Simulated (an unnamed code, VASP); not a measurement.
# BN in two plane-wave programs, part 2 of 2

Aim: how closely do two programs agree when they are given the same cell, functional and k mesh? The cell is taken from a series of runs on this material, whose earlier steps may have relaxed, scaled, displaced or heated it; both programs get it as it stands.

VASP 6.6.1 and the unnamed code.

So far: The starting structure; the unnamed code: single point, HSE06.

**3. VASP: single point, HSE06**

Level of this step: HSE06; plane waves and PAW (N, B) (VASP).

The same cell, functional, mesh and smearing now go to VASP, with its own data sets.

Lines of VASP's logs that name or quote its potential files are left out.

The run reads the wave functions of an earlier VASP run, which isn't shown here.

INCAR reads:

```
SYSTEM = BN
PREC = Accurate
ENCUT = 520
EDIFF = 1E-06
NELM = 100
ISMEAR = -1
SIGMA = 0.02
LREAL = .FALSE.
ALGO = Normal
LHFCALC = .TRUE.
AEXX = 0.25
GGA = PE
HFSCREEN = 0.208
LASPH = .TRUE.
NBANDS = 14
PRECFOCK = Fast
LORBIT = 11
LWAVE = .FALSE.
LCHARG = .FALSE.
KPAR = 8
ISIF = 2
```

POSCAR reads:

```
BN
1.0
    2.4982400000      0.0000000000      0.0000000000
   -1.2491200000      2.1635393048      0.0000000000
    0.0000000000      0.0000000000      6.6357000000
N B
2 2
Direct
    0.6666666667      0.3333333333      0.2500000000
    0.3333333333      0.6666666667      0.7500000000
    0.6666666667      0.3333333333      0.7500000000
    0.3333333333      0.6666666667      0.2500000000
```

KPOINTS reads:

```
Automatic mesh
0
Gamma
6 6 4
0 0 0
```

Potentials, in the order of the species: N and B (PBE family, release 64).

On the command line:

```sh
$ mpirun -np 8 vasp_std
```

Numbers of over 12 decimals in the logs are rounded to 6 here.

Output:

```text
[banner, memory and clock lines left out]
running    8 mpi-ranks, on    1 nodes
 distrk:  each k-point on    1 cores,    8 groups
 distr:  one band on    1 cores,    1 groups

 POSCAR found type information on POSCAR N B
 POSCAR found :  2 types and       4 ions
|                                                                             |
|           W    W    AA    RRRRR   N    N  II  N    N   GGGG   !!!           |
|           W    W   A  A   R    R  NN   N  II  NN   N  G    G  !!!           |
|           W    W  A    A  R    R  N N  N  II  N N  N  G       !!!           |
|           W WW W  AAAAAA  RRRRR   N  N N  II  N  N N  G  GGG   !            |
|           WW  WW  A    A  R   R   N   NN  II  N   NN  G    G                |
|           W    W  A    A  R    R  N    N  II  N    N   GGGG   !!!           |
|                                                                             |
|     For optimal performance we recommend to set                             |
|       NCORE = 2 up to number-of-cores-per-socket                            |
|     NCORE specifies how many cores store one orbital (NPAR=cpu/NCORE).      |
|     This setting can greatly improve the performance of VASP for DFT.       |
|     The default, NCORE=1 might be grossly inefficient on modern             |
|     multi-core architectures or massively parallel machines. Do your        |
|     Unfortunately you need to use the default for GW and RPA                |
|     calculations (for HF NCORE is supported but not extensively tested      |
|     yet).                                                                   |
|                                                                             |

 LDA part: xc-table for (Slater+PW92), standard interpolation
 found WAVECAR, reading the header
 POSCAR, INCAR and KPOINTS ok, starting setup
 FFT: planning ... GRIDC
 FFT: planning ... GRID_SOFT
 FFT: planning ... GRID
 reading WAVECAR
 the WAVECAR file was read successfully
 initial charge from wavefunction
 entering main loop
       N       E                     dE             d eps       ncg     rms          rms(c)
DAV:   1    -0.407790725677E+02   -0.40779E+02   -0.38643E-01   636   0.635E+00    0.666E-01
DAV:   2    -0.407822051708E+02   -0.31326E-02   -0.83564E-03   696   0.732E-01    0.446E-01
DAV:   3    -0.407807478939E+02    0.14573E-02   -0.12573E-03   708   0.278E-01    0.257E-01
DAV:   4    -0.407804521692E+02    0.29572E-03   -0.38607E-04   684   0.152E-01    0.150E-01
DAV:   5    -0.407803677916E+02    0.84378E-04   -0.58208E-05   672   0.665E-02    0.849E-02
DAV:   6    -0.407803408350E+02    0.26957E-04   -0.19348E-05   696   0.406E-02    0.459E-02
DAV:   7    -0.407803337599E+02    0.70751E-05   -0.53751E-06   684   0.223E-02    0.247E-02
DAV:   8    -0.407803317310E+02    0.20289E-05   -0.96812E-07   396   0.105E-02    0.139E-02
DAV:   9    -0.407803312463E+02    0.48475E-06   -0.39009E-07   324   0.677E-03
   1 F= -.40780331E+02 E0= -.40780331E+02  d E =-.293721E-10
```

Parts of OUTCAR (step 3):

```text
ion  position               nearest neighbor table
   1  0.667  0.333  0.250-   4 1.44   4 1.44   4 1.44
   2  0.333  0.667  0.750-   3 1.44   3 1.44   3 1.44
   3  0.667  0.333  0.750-   2 1.44   2 1.44   2 1.44
   4  0.333  0.667  0.250-   1 1.44   1 1.44   1 1.44

  LATTYP: Found a hexagonal cell.
 ALAT       =     2.4982400000
 C/A-ratio  =     2.6561499296

 Subroutine GETGRP returns: Found 24 space group operations
 (whereof 12 operations were pure point group operations)

The static configuration has the point symmetry D_3d.
 The point group associated with its full space group is D_6h.

 Found     21 irreducible k-points:

   k-points           NKPTS =     21   k-points in BZ     NKDIM =    144   number of bands    NBANDS=     14

   dimension x,y,z NGX =    20 NGY =   20 NGZ =   50
   dimension x,y,z NGXF=    40 NGYF=   40 NGZF=  100

   ENCUT  =  520.0 eV  38.22 Ry    6.18 a.u.   4.65  4.65 12.34*2*pi/ulx,y,z

   NELECT =      16.0000    total number of electrons

 k-points in reciprocal lattice and weights: Automatic mesh
   0.00000000  0.00000000  0.00000000       0.007
   0.16666667  0.00000000  0.00000000       0.042
   0.33333333  0.00000000  0.00000000       0.042
   0.50000000  0.00000000  0.00000000       0.021
   0.16666667  0.16666667  0.00000000       0.042
   0.33333333  0.16666667  0.00000000       0.083
   0.33333333  0.33333333  0.00000000       0.014
   0.00000000  0.00000000  0.25000000       0.014
   0.16666667  0.00000000  0.25000000       0.083
[...]
0.33333333  0.16666667  0.50000000       0.083
   0.33333333  0.33333333  0.50000000       0.014

  exchange ACFDT corr.  =         0.00000000  see jH, gK, PRB 81, 115126

 average (electrostatic) potential at core
       1 -59.7470       2 -59.7470       3 -25.9934       4 -25.9934

 E-fermi :   1.9095

 k-point     1 :       0.0000    0.0000    0.0000
  band No.  band energies     occupation
    ...
      4      -3.0324      2.00000
      5      -0.0717      2.00000
      6      -0.0717      2.00000
      7      -0.0307      2.00000
      8      -0.0307      2.00000
      9       7.9332      0.00000
     10      13.5681      0.00000
     11      14.8510      0.00000
     12      14.8510      0.00000
     13      14.9914      0.00000
    ...

 k-point     2 :       0.1667    0.0000    0.0000
  band No.  band energies     occupation
    ...
      4      -2.2956      2.00000
      5      -2.2209      2.00000
      6      -2.1740      2.00000
      7      -1.0394      2.00000
      8      -0.9854      2.00000
      9       8.8613      0.00000
     10      13.1066      0.00000
     11      14.2195      0.00000
     12      14.7110      0.00000
     13      14.7439      0.00000
    ...

 k-point     3 :       0.3333    0.0000    0.0000
  band No.  band energies     occupation
    ...
      4      -6.0675      2.00000
      5      -2.5278      2.00000
      6      -2.4610      2.00000
      7      -2.2061      2.00000
      8      -0.3468      2.00000
      9       9.9253      0.00000
     10      10.8785      0.00000
     11      11.0430      0.00000
     12      13.3943      0.00000
     13      14.5836      0.00000
    ...

  Total       -0.1720017     -0.1720017      0.5086983      0.0000000      0.0000000      0.0000000
  in kB       -7.6834740     -7.6834740     22.7240205      0.0000000      0.0000000      0.0000000
  external PRESSURE =       2.4523575 kB  Pullay stress =       0.0000000 kB

  energy-cutoff  :      520.00
  volume of cell :       35.87
      direct lattice vectors                 reciprocal lattice vectors
     2.498240000  0.000000000  0.000000000     0.400281798  0.231102804  0.000000000
    -1.249120000  2.163539305  0.000000000     0.000000000  0.462205608  0.000000000
     0.000000000  0.000000000  6.635700000     0.000000000  0.000000000  0.150700002

 POSITION                                       TOTAL-FORCE (eV/Angst)
 -----------------------------------------------------------------------------------
      1.24912      0.72118      1.65892        -0.000000      0.000000      0.000000
     -0.00000      1.44236      4.97677         0.000000     -0.000000      0.000000
      1.24912      0.72118      4.97677        -0.000000      0.000000     -0.000000
     -0.00000      1.44236      1.65892         0.000000     -0.000000     -0.000000
 -----------------------------------------------------------------------------------
    total drift:                                0.000000      0.000000      0.000000

  FREE ENERGIE OF THE ION-ELECTRON SYSTEM (eV)
  ---------------------------------------------------
  free  energy   TOTEN  =       -40.7803312463 eV

  energy  without entropy=      -40.7803312463  energy(sigma->0) =      -40.78033125

 total charge
# of ion       s       p       d       tot
------------------------------------------
    1        1.230   2.818   0.000   4.049
    2        1.230   2.818   0.000   4.049
    3        0.753   1.420   0.000   2.173
    4        0.753   1.420   0.000   2.173
--------------------------------------------------
tot          3.967   8.476   0.000  12.443

[... 3 further parts left out ...]
```

The run ends at a pressure of 0.25 GPa.

**4. Comparison**

Known differences besides the potentials themselves: exact exchange at q = 0 is treated differently, which shows on coarse meshes; VASP keeps PBE cores, the unnamed code makes them for the functional; the cutoff is 870 eV in the unnamed code and 520 eV in VASP; VASP takes a coarser grid for exact exchange (PRECFOCK = Fast). Total energies have different zeros and are not compared.

Both answers:

```csv
quantity,unnamed code,VASP,difference
gap on the k mesh (eV),5.602,5.595,+0.008
```

A gap on the mesh is an upper bound, since the band edges may lie between its points.

**5. Summary of results**

| Quantity | Value |
| --- | --- |
| difference in gap on the k mesh (single point, HSE06) | 0.0078 eV |

In words: The difference in gap on the k mesh is 0.0078 eV (single point, HSE06), within the 0.08 eV picked in this series as the mark of a large difference. Such differences can come from data sets, numerical settings and the points named under the comparisons, not from the functional's error against experiment.

[Lines on the potential files, build, host, timing and source positions are cut from VASP's logs without a mark.]

[Logs are printed without paths, hosts, clocks, repeated set-up lines and the standing remarks that a program may print on its own settings, such as how far it seeks lower states.]

[Hosts, paths, dates, database ids (printed as entryN), source tags and the programs' standing remarks are cut or masked in the printed files.]

[VASP runs that did not converge can be left out without a line of their own.]
